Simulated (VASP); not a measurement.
# Gap, carriers and strain in GaAs (F-43m), part 2 of 3

The runs below take GaAs at its given cell and follow the band edges through several levels. The start is a cell from a database of measured crystal structures.

VASP 6.6.1, plane waves and PAW; the level of theory is named at each step.

So far, least gap on mesh and path (eV): step 3 (bands on a dense mesh, PBEsol) 0.455; step 5 (bands with spin-orbit coupling, PBEsol, spin-orbit coupling) 0.346.

## (8) Bands on the mesh of the strain series

The unstrained gap is taken on the mesh of the strained cells, so that mesh errors cancel.

The input, INCAR:

```
SYSTEM = GaAs
PREC = Accurate
ENCUT = 400
EDIFF = 1E-06
NELM = 100
ISMEAR = 0
SIGMA = 0.02
LREAL = .FALSE.
ALGO = Normal
GGA = PS
NBANDS = 21
LORBIT = 11
LWAVE = .FALSE.
LCHARG = .FALSE.
KPAR = 4
ISIF = 2
```

The input, POSCAR:

```
GaAs
1.0
    0.0000000000      2.8268500000      2.8268500000
    2.8268500000      0.0000000000      2.8268500000
    2.8268500000      2.8268500000      0.0000000000
Ga As
1 1
Direct
    0.0000000000      0.0000000000      0.0000000000
    0.7500000000      0.7500000000      0.7500000000
```

The input, KPOINTS:

```
Automatic mesh
0
Gamma
8 8 8
0 0 0
```

The input, KPOINTS_OPT:

```
Line mode
16
Line-mode
Reciprocal
  0.00000000   0.00000000   0.00000000 GAMMA
  0.50000000   0.00000000   0.50000000 X

  0.50000000   0.00000000   0.50000000 X
  0.50000000   0.25000000   0.75000000 W

  0.50000000   0.25000000   0.75000000 W
  0.37500000   0.37500000   0.75000000 K

  0.37500000   0.37500000   0.75000000 K
  0.00000000   0.00000000   0.00000000 GAMMA

  0.00000000   0.00000000   0.00000000 GAMMA
  0.50000000   0.50000000   0.50000000 L

  0.50000000   0.50000000   0.50000000 L
  0.62500000   0.25000000   0.62500000 U

  0.62500000   0.25000000   0.62500000 U
  0.50000000   0.25000000   0.75000000 W

  0.50000000   0.25000000   0.75000000 W
  0.50000000   0.50000000   0.50000000 L

  0.50000000   0.50000000   0.50000000 L
  0.37500000   0.37500000   0.75000000 K

  0.62500000   0.25000000   0.62500000 U
  0.50000000   0.00000000   0.50000000 X
```

Potentials, in the order of the species: Ga_d and As (PBE family, release 64).

Command:

```bash
$ mpirun -np 4 vasp_std
```

Wall time 28 s (4 MPI ranks of AMD EPYC 7R43, shared host); peak memory 0.6 GiB.

This step gave:

```
SCF cycles                        : 12
bands                             : 21
irreducible k-points              : 29
free energy (TOTEN)               : -9.085 eV
Fermi energy                      : 3.910 eV
pressure                          : 0.1237 GPa
least gap on mesh and path        : 0.4541 eV
least direct gap on mesh and path : 0.4542 eV
```

The electronic bands at the labelled points (eV, zero at the valence-band top; v1 is the highest filled band, c1 the lowest empty one):

```
          point     v3     v2     v1    c1    c2     c3     c4
              Γ   0.00   0.00   0.00  0.45  3.69   3.69   3.69
0.47 of the way  -3.84  -1.58  -1.58  2.00  3.26   6.29   6.29
              X  -6.85  -2.70  -2.70  1.35  1.57  10.13  10.13
0.53 of the way  -6.75  -3.22  -3.12  2.59  2.82   7.88   8.09
              W  -6.66  -3.58  -3.38  4.59  4.63   5.34   5.94
0.47 of the way  -6.66  -3.79  -2.86  2.98  4.65   6.46   6.87
              K  -6.66  -3.91  -2.28  1.87  4.57   7.88   8.02
0.47 of the way  -4.83  -2.68  -0.79  2.69  4.85   4.92   5.54
              Γ   0.00   0.00   0.00  0.45  3.69   3.69   3.69
0.47 of the way  -3.89  -0.63  -0.63  1.43  4.51   4.51   5.61
              L  -6.68  -1.15  -1.15  0.93  4.58   4.58   7.58
0.53 of the way  -6.54  -3.18  -1.69  2.32  4.74   5.95   7.35
              U  -6.66  -3.91  -2.28  1.87  4.57   7.88   8.02
0.47 of the way  -6.66  -3.81  -2.76  2.75  4.63   6.68   7.05
              W  -6.66  -3.58  -3.38  4.59  4.63   5.34   5.94
0.47 of the way  -6.52  -3.38  -2.06  3.10  4.09   6.38   7.63
              L  -6.68  -1.15  -1.15  0.93  4.58   4.58   7.58
0.53 of the way  -6.54  -3.18  -1.69  2.32  4.74   5.95   7.35
              K  -6.66  -3.91  -2.28  1.87  4.57   7.88   8.02
      jump to U  -6.66  -3.91  -2.28  1.87  4.57   7.88   8.02
0.47 of the way  -6.80  -3.29  -2.57  1.57  2.60   9.05   9.29
              X  -6.85  -2.70  -2.70  1.35  1.57  10.13  10.13
```

Of the projections kept (Ga, As), the largest for each band there; the rest of the weight can lie on other orbitals:

```
point       v3       v2       v1       c1       c2       c3       c4
    Γ  As 0.74  As 0.74  As 0.74  Ga 0.54  Ga 0.79  Ga 0.79  Ga 0.79
    X  Ga 0.75  As 0.61  As 0.61  Ga 0.65  Ga 0.62  Ga 0.57  Ga 0.57
    W  Ga 0.76  As 0.63  As 0.56  As 0.57  As 0.73  Ga 0.73  Ga 0.75
    K  Ga 0.74  As 0.59  As 0.62  Ga 0.63  As 0.54  Ga 0.59  Ga 0.56
    Γ  As 0.74  As 0.74  As 0.74  Ga 0.54  Ga 0.79  Ga 0.79  Ga 0.79
    L  Ga 0.63  As 0.66  As 0.66  Ga 0.63  Ga 0.68  Ga 0.68  As 0.55
```

The path shows a direct gap of 0.45 eV (valence top at Γ, conduction bottom at Γ).

## (9) Strained cell, atoms relaxed, strain hydrostatic -0.5 %

Strain can move atoms inside the cell where symmetry leaves them free, so a relaxation comes before the gap is read.

INCAR, as its differences from that of step 8:

```diff
@@ -10,3 +10,3 @@
 GGA = PS
-NBANDS = 21
+NBANDS = 15
 LORBIT = 11
@@ -15,2 +15,5 @@
 KPAR = 4
+IBRION = 2
+NSW = 30
 ISIF = 2
+EDIFFG = -0.003
```

The input, POSCAR:

```
GaAs
1.0
    0.0000000000      2.8127157500      2.8127157500
    2.8127157500      0.0000000000      2.8127157500
    2.8127157500      2.8127157500      0.0000000000
Ga As
1 1
Direct
    0.0000000000      0.0000000000      0.0000000000
    0.7500000000      0.7500000000      0.7500000000
```

KPOINTS is that of step 8.

Command:

```bash
$ mpirun -np 4 vasp_std
```

The job ended after 9.6 s (4 MPI ranks; peak memory 0.51 GiB).

The forces vanish from the start, and no atom moves.

Numbers from this step:

* bands: 15
* free energy (TOTEN): -9.082 eV
* Fermi energy: 4.030 eV
* pressure: 1.230 GPa
* gap on the k-mesh: 0.5675 eV
* least direct gap on the k-mesh: 0.5675 eV

## (10) Bands of the strained cell, strain hydrostatic -0.5 %

The gap is read at the strained, relaxed geometry.

INCAR, as its differences from that of step 9:

```diff
@@ -10,3 +10,3 @@
 GGA = PS
-NBANDS = 15
+NBANDS = 21
 LORBIT = 11
@@ -15,5 +15,2 @@
 KPAR = 4
-IBRION = 2
-NSW = 30
 ISIF = 2
-EDIFFG = -0.003
```

POSCAR is that of step 9.

KPOINTS is that of step 9.

KPOINTS_OPT is that of step 8.

Command:

```bash
$ mpirun -np 4 vasp_std
```

It took 41 s on 4 MPI ranks; peak memory 0.59 GiB.

Numbers from this step:

```yaml
bands: 21
fermi_energy: 4.112 eV
pressure: 1.226 GPa
least_gap_on_mesh_and_path: 0.5673 eV
least_direct_gap_on_mesh_and_path: 0.5674 eV
```

Electronic bands along the path, in eV, zero at the valence-band top; v1 is the highest filled band, c1 the lowest empty one:

| point | v3 | v2 | v1 | c1 | c2 | c3 | c4 |
| --- | --- | --- | --- | --- | --- | --- | --- |
| Γ | 0.00 | 0.00 | 0.00 | 0.57 | 3.69 | 3.69 | 3.69 |
| 0.53 of the way | -4.39 | -1.87 | -1.87 | 1.78 | 3.13 | 6.91 | 6.91 |
| X | -6.92 | -2.75 | -2.75 | 1.32 | 1.56 | 10.25 | 10.25 |
| 0.53 of the way | -6.82 | -3.28 | -3.18 | 2.59 | 2.83 | 7.95 | 8.16 |
| W | -6.73 | -3.65 | -3.46 | 4.64 | 4.66 | 5.39 | 5.94 |
| 0.47 of the way | -6.72 | -3.86 | -2.92 | 2.99 | 4.68 | 6.52 | 6.91 |
| K | -6.73 | -3.98 | -2.32 | 1.86 | 4.60 | 7.96 | 8.09 |
| 0.47 of the way | -4.86 | -2.74 | -0.80 | 2.74 | 4.89 | 4.94 | 5.57 |
| Γ | 0.00 | 0.00 | 0.00 | 0.57 | 3.69 | 3.69 | 3.69 |
| 0.47 of the way | -3.92 | -0.64 | -0.64 | 1.49 | 4.52 | 4.52 | 5.68 |
| L | -6.77 | -1.17 | -1.17 | 0.97 | 4.59 | 4.59 | 7.59 |
| 0.47 of the way | -6.63 | -2.96 | -1.62 | 2.33 | 4.52 | 5.69 | 7.69 |
| U | -6.73 | -3.98 | -2.32 | 1.86 | 4.60 | 7.96 | 8.09 |
| 0.53 of the way | -6.72 | -3.86 | -2.92 | 2.99 | 4.68 | 6.52 | 6.91 |
| W | -6.73 | -3.65 | -3.46 | 4.64 | 4.66 | 5.39 | 5.94 |
| 0.53 of the way | -6.61 | -3.19 | -1.90 | 2.89 | 4.07 | 6.20 | 7.72 |
| L | -6.77 | -1.17 | -1.17 | 0.97 | 4.59 | 4.59 | 7.59 |
| 0.53 of the way | -6.61 | -3.23 | -1.72 | 2.34 | 4.77 | 5.98 | 7.41 |
| K | -6.73 | -3.98 | -2.32 | 1.86 | 4.60 | 7.96 | 8.09 |
| jump to U | -6.73 | -3.98 | -2.32 | 1.86 | 4.60 | 7.96 | 8.09 |
| 0.47 of the way | -6.87 | -3.36 | -2.63 | 1.55 | 2.60 | 9.15 | 9.38 |
| X | -6.92 | -2.75 | -2.75 | 1.32 | 1.56 | 10.25 | 10.25 |

Of the projections kept (Ga, As), the largest for each band there; the rest of the weight can lie on other orbitals:

```csv
point,v3,v2,v1,c1,c2,c3,c4
Γ,As 0.74,As 0.74,As 0.74,Ga 0.53,Ga 0.79,Ga 0.79,Ga 0.79
X,Ga 0.74,As 0.61,As 0.61,Ga 0.64,Ga 0.63,Ga 0.57,Ga 0.57
W,Ga 0.76,As 0.63,As 0.56,As 0.73,As 0.57,Ga 0.72,Ga 0.75
K,Ga 0.74,As 0.59,As 0.62,Ga 0.63,As 0.54,Ga 0.59,Ga 0.56
Γ,As 0.74,As 0.74,As 0.74,Ga 0.53,Ga 0.79,Ga 0.79,Ga 0.79
L,Ga 0.62,As 0.65,As 0.65,Ga 0.63,Ga 0.67,Ga 0.67,As 0.54
```

The path shows a direct gap of 0.57 eV (valence top at Γ, conduction bottom at Γ).

## (11) Strained cell, atoms relaxed, strain hydrostatic 0.5 %

INCAR, as its differences from that of step 10:

```diff
@@ -10,3 +10,3 @@
 GGA = PS
-NBANDS = 21
+NBANDS = 15
 LORBIT = 11
@@ -15,2 +15,5 @@
 KPAR = 4
+IBRION = 2
+NSW = 30
 ISIF = 2
+EDIFFG = -0.003
```

The input, POSCAR:

```
GaAs
1.0
    0.0000000000      2.8409842500      2.8409842500
    2.8409842500      0.0000000000      2.8409842500
    2.8409842500      2.8409842500      0.0000000000
Ga As
1 1
Direct
    0.0000000000      0.0000000000      0.0000000000
    0.7500000000      0.7500000000      0.7500000000
```

KPOINTS is that of step 10.

Command:

```bash
$ mpirun -np 4 vasp_std
```

The job ended after 9.8 s (4 MPI ranks; peak memory 0.52 GiB; 36 s of CPU time).

The forces vanish from the start, and no atom moves.

## (12) Bands of the strained cell, strain hydrostatic 0.5 %

INCAR, as its differences from that of step 11:

```diff
@@ -10,3 +10,3 @@
 GGA = PS
-NBANDS = 15
+NBANDS = 21
 LORBIT = 11
@@ -15,5 +15,2 @@
 KPAR = 4
-IBRION = 2
-NSW = 30
 ISIF = 2
-EDIFFG = -0.003
```

POSCAR is that of step 11.

KPOINTS is that of step 11.

KPOINTS_OPT is that of step 10.

Command:

```bash
$ mpirun -np 4 vasp_std
```

Run time: 35 s. Hardware: 4 MPI ranks; peak memory 0.59 GiB; 2.2 min of CPU time.

The run ends at a pressure of -0.90 GPa.

## (13) Strained cell, atoms relaxed, strain along x -0.5 %

INCAR, as its differences from that of step 12:

```diff
@@ -10,3 +10,3 @@
 GGA = PS
-NBANDS = 21
+NBANDS = 15
 LORBIT = 11
@@ -15,2 +15,5 @@
 KPAR = 4
+IBRION = 2
+NSW = 30
 ISIF = 2
+EDIFFG = -0.003
```

The input, POSCAR:

```
GaAs
1.0
    0.0000000000      2.8268500000      2.8268500000
    2.8127157500      0.0000000000      2.8268500000
    2.8127157500      2.8268500000      0.0000000000
Ga As
1 1
Direct
    0.0000000000      0.0000000000      0.0000000000
    0.7500000000      0.7500000000      0.7500000000
```

KPOINTS is that of step 12.

Command:

```bash
$ mpirun -np 4 vasp_std
```

It took 14 s on 4 MPI ranks; peak memory 0.55 GiB; 52 s of CPU time.

The run keeps the 8 symmetry operations of its start, so it cannot find a distortion of lower symmetry.

The forces vanish from the start, and no atom moves.

## (14) Bands of the strained cell, strain along x -0.5 %

INCAR, as its differences from that of step 13:

```diff
@@ -10,3 +10,3 @@
 GGA = PS
-NBANDS = 15
+NBANDS = 21
 LORBIT = 11
@@ -15,5 +15,2 @@
 KPAR = 4
-IBRION = 2
-NSW = 30
 ISIF = 2
-EDIFFG = -0.003
```

POSCAR is that of step 13.

KPOINTS is that of step 13.

The input, KPOINTS_OPT:

```
Line mode
16
Line-mode
Reciprocal
  0.00000000   0.00000000   0.00000000 GAMMA
  0.50000000   0.00000000   0.50000000 X

  0.50000000   0.00000000   0.50000000 X
  0.75251888   0.25251888   0.50000000 Y

  0.75251888   0.25251888   0.50000000 Y
  0.75251888   0.37625944   0.37625944 S

  0.75251888   0.37625944   0.37625944 S
  0.00000000   0.00000000   0.00000000 GAMMA

  0.00000000   0.00000000   0.00000000 GAMMA
  0.00000000  -0.50000000  -0.50000000 Z

  0.00000000  -0.50000000  -0.50000000 Z
  0.24748112  -0.37625944  -0.37625944 S1

  0.24748112  -0.37625944  -0.37625944 S1
  0.50000000   0.00000000   0.00000000 N

  0.50000000   0.00000000   0.00000000 N
  0.50000000  -0.25000000   0.25000000 P

  0.50000000  -0.25000000   0.25000000 P
  0.24748112  -0.50000000  -0.25251888 Y1

  0.24748112  -0.50000000  -0.25251888 Y1
  0.00000000  -0.50000000  -0.50000000 Z

  0.50000000   0.00000000   0.50000000 X
  0.50000000  -0.25000000   0.25000000 P
```

Command:

```bash
$ mpirun -np 4 vasp_std
```

Wall time 46 s (4 MPI ranks); peak memory 0.68 GiB.

Electronic bands along the path, in eV, zero at the valence-band top; v1 is the highest filled band, c1 the lowest empty one:

| point | v3 | v2 | v1 | c1 | c2 | c3 | c4 |
| --- | --- | --- | --- | --- | --- | --- | --- |
| Γ | -0.03 | -0.03 | 0.00 | 0.47 | 3.66 | 3.67 | 3.67 |
| 0.47 of the way | -3.87 | -1.61 | -1.59 | 2.00 | 3.25 | 6.26 | 6.33 |
| X | -6.90 | -2.73 | -2.72 | 1.33 | 1.56 | 10.13 | 10.16 |
| 0.47 of the way | -6.82 | -3.17 | -3.08 | 2.33 | 2.57 | 8.22 | 8.40 |
| Y | -6.70 | -3.62 | -3.43 | 4.57 | 4.59 | 5.33 | 5.90 |
| 0.53 of the way | -6.69 | -3.85 | -2.81 | 2.68 | 4.54 | 6.72 | 7.08 |
| S | -6.69 | -3.94 | -2.34 | 1.81 | 4.48 | 7.91 | 8.05 |
| 0.47 of the way | -4.87 | -2.72 | -0.84 | 2.67 | 4.88 | 4.91 | 5.52 |
| Γ | -0.03 | -0.03 | 0.00 | 0.47 | 3.66 | 3.67 | 3.67 |
| 0.47 of the way | -3.85 | -1.63 | -1.63 | 1.96 | 3.26 | 6.29 | 6.29 |
| Z | -6.87 | -2.76 | -2.76 | 1.30 | 1.52 | 10.15 | 10.15 |
| 0.53 of the way | -6.82 | -3.34 | -2.64 | 1.51 | 2.53 | 9.08 | 9.31 |
| S1 | -6.69 | -3.94 | -2.34 | 1.81 | 4.48 | 7.91 | 8.05 |
| 0.53 of the way | -6.60 | -2.93 | -1.64 | 2.27 | 4.51 | 5.65 | 7.58 |
| N | -6.73 | -1.20 | -1.16 | 0.92 | 4.55 | 4.58 | 7.57 |
| 0.53 of the way | -6.56 | -3.43 | -2.09 | 3.13 | 4.09 | 6.39 | 7.63 |
| P | -6.71 | -3.62 | -3.43 | 4.63 | 4.64 | 5.39 | 5.96 |
| 0.53 of the way | -6.71 | -3.95 | -2.31 | 1.88 | 4.60 | 7.82 | 7.89 |
| Y1 | -6.70 | -3.62 | -3.43 | 4.57 | 4.59 | 5.33 | 5.90 |
| 0.53 of the way | -6.80 | -3.18 | -3.09 | 2.26 | 2.49 | 8.32 | 8.50 |
| Z | -6.87 | -2.76 | -2.76 | 1.30 | 1.52 | 10.15 | 10.15 |
| jump to X | -6.90 | -2.73 | -2.72 | 1.33 | 1.56 | 10.13 | 10.16 |
| 0.53 of the way | -6.80 | -3.25 | -3.15 | 2.59 | 2.83 | 7.93 | 8.14 |
| P | -6.71 | -3.62 | -3.43 | 4.63 | 4.64 | 5.39 | 5.96 |

Of the projections kept (Ga, As), the largest for each band there; the rest of the weight can lie on other orbitals:

```csv
point,v3,v2,v1,c1,c2,c3,c4
Γ,As 0.74,As 0.74,As 0.74,Ga 0.54,Ga 0.79,Ga 0.79,Ga 0.79
X,Ga 0.74,As 0.61,As 0.61,Ga 0.64,Ga 0.63,Ga 0.57,Ga 0.57
Y,Ga 0.76,As 0.63,As 0.56,As 0.57,As 0.72,Ga 0.72,Ga 0.75
S,Ga 0.74,As 0.59,As 0.62,Ga 0.63,As 0.53,Ga 0.59,Ga 0.56
Γ,As 0.74,As 0.74,As 0.74,Ga 0.54,Ga 0.79,Ga 0.79,Ga 0.79
Z,Ga 0.74,As 0.61,As 0.61,Ga 0.65,Ga 0.63,Ga 0.57,Ga 0.57
```

The path shows a direct gap of 0.47 eV (valence top at Γ, conduction bottom at Γ).

## (15) Strained cell, atoms relaxed, strain along x 0.5 %

INCAR, as its differences from that of step 14:

```diff
@@ -10,3 +10,3 @@
 GGA = PS
-NBANDS = 21
+NBANDS = 15
 LORBIT = 11
@@ -15,2 +15,5 @@
 KPAR = 4
+IBRION = 2
+NSW = 30
 ISIF = 2
+EDIFFG = -0.003
```

The input, POSCAR:

```
GaAs
1.0
    0.0000000000      2.8268500000      2.8268500000
    2.8409842500      0.0000000000      2.8268500000
    2.8409842500      2.8268500000      0.0000000000
Ga As
1 1
Direct
    0.0000000000      0.0000000000      0.0000000000
    0.7500000000      0.7500000000      0.7500000000
```

KPOINTS is that of step 14.

Command:

```bash
$ mpirun -np 4 vasp_std
```

It took 16 s on 4 MPI ranks; peak memory 0.55 GiB; 62 s of CPU time.

The forces vanish from the start, and no atom moves.

## (16) Bands of the strained cell, strain along x 0.5 %

INCAR, as its differences from that of step 15:

```diff
@@ -10,3 +10,3 @@
 GGA = PS
-NBANDS = 15
+NBANDS = 21
 LORBIT = 11
@@ -15,5 +15,2 @@
 KPAR = 4
-IBRION = 2
-NSW = 30
 ISIF = 2
-EDIFFG = -0.003
```

POSCAR is that of step 15.

KPOINTS is that of step 15.

The input, KPOINTS_OPT:

```
Line mode
16
Line-mode
Reciprocal
  0.00000000   0.00000000   0.00000000 GAMMA
 -0.50000000  -0.50000000   0.00000000 X

 -0.50000000  -0.50000000   0.00000000 X
 -0.74751863  -0.50000000  -0.24751863 Y

 -0.74751863  -0.50000000  -0.24751863 Y
 -0.74751863  -0.37375931  -0.37375931 S

 -0.74751863  -0.37375931  -0.37375931 S
  0.00000000   0.00000000   0.00000000 GAMMA

  0.00000000   0.00000000   0.00000000 GAMMA
  0.00000000   0.50000000   0.50000000 Z

  0.00000000   0.50000000   0.50000000 Z
 -0.25248137   0.37375931   0.37375931 S1

 -0.25248137   0.37375931   0.37375931 S1
 -0.50000000   0.00000000   0.00000000 N

 -0.50000000   0.00000000   0.00000000 N
 -0.50000000  -0.25000000   0.25000000 P

 -0.50000000  -0.25000000   0.25000000 P
 -0.25248137   0.24751863   0.50000000 Y1

 -0.25248137   0.24751863   0.50000000 Y1
  0.00000000   0.50000000   0.50000000 Z

 -0.50000000  -0.50000000   0.00000000 X
 -0.50000000  -0.25000000   0.25000000 P
```

Command:

```bash
$ mpirun -np 4 vasp_std
```

It took 61 s on 4 MPI ranks; peak memory 0.68 GiB; 4 min of CPU time.

Within 0.02 Å the cell has space group F-43m; at a tight tolerance a small distortion makes it I-4m2.

## (17) Deformation of the gap

This step: gap under strain, PBEsol; plane waves and PAW (VASP 6.6.1).

The slopes are differences of the gaps above.

Derived from the runs above.

Linear strain along the axis, or along all three, without spin-orbit coupling; gaps are the least on mesh and path; a direction without two finished runs is left out; the two slopes differ by curvature, or where strain splits an edge or moves it to another point. Gap under strain:

```csv
strain,gap at -0.5 % (eV),gap unstrained (eV),gap at +0.5 % (eV),slope under compression (eV per unit strain),slope under tension (eV per unit strain)
hydrostatic,0.5673,0.4541,0.3428,-22.64,-22.26
along x,0.4724,0.4541,0.4072,-3.66,-9.38
```

## (18) Orbitals for bands with HSE06

This step: PBE; plane waves and PAW (Ga_d, As) (VASP 6.6.1).

The hybrid starts from PBE orbitals, which saves many expensive cycles.

The input, INCAR:

```
SYSTEM = GaAs
PREC = Accurate
ENCUT = 400
EDIFF = 1E-05
NELM = 100
ISMEAR = 0
SIGMA = 0.02
LREAL = .FALSE.
ALGO = Normal
GGA = PE
NBANDS = 15
LORBIT = 11
LWAVE = .TRUE.
LCHARG = .FALSE.
KPAR = 4
```

The input, POSCAR:

```
GaAs
1.0
    0.0000000000      2.8268500000      2.8268500000
    2.8268500000      0.0000000000      2.8268500000
    2.8268500000      2.8268500000      0.0000000000
Ga As
1 1
Direct
    0.0000000000      0.0000000000      0.0000000000
    0.7500000000      0.7500000000      0.7500000000
```

The input, KPOINTS:

```
Automatic mesh
0
Gamma
4 4 4
0 0 0
```

Command:

```bash
$ mpirun -np 4 vasp_std
```

Wall time 5.2 s (4 MPI ranks); peak memory 0.48 GiB; 17 s of CPU time.

[end of part 2 of 3]

[Lines on the potential files, build, host, timing and source positions are cut from VASP's logs without a mark.]

[Logs are printed without paths, hosts, clocks, repeated set-up lines and the standing remarks that a program may print on its own settings, such as how far it seeks lower states.]

[Hosts, paths, dates, database ids (printed as entryN), source tags and the programs' standing remarks are cut or masked in the printed files.]

[In band tables of VASP the shares of atoms and orbitals are scaled to a sum of 1 inside the atoms' spheres.]

[Gaps and slopes under strain along one axis are those of the sampled path and mesh points; where strain splits equal valleys, another of them can be the edge.]
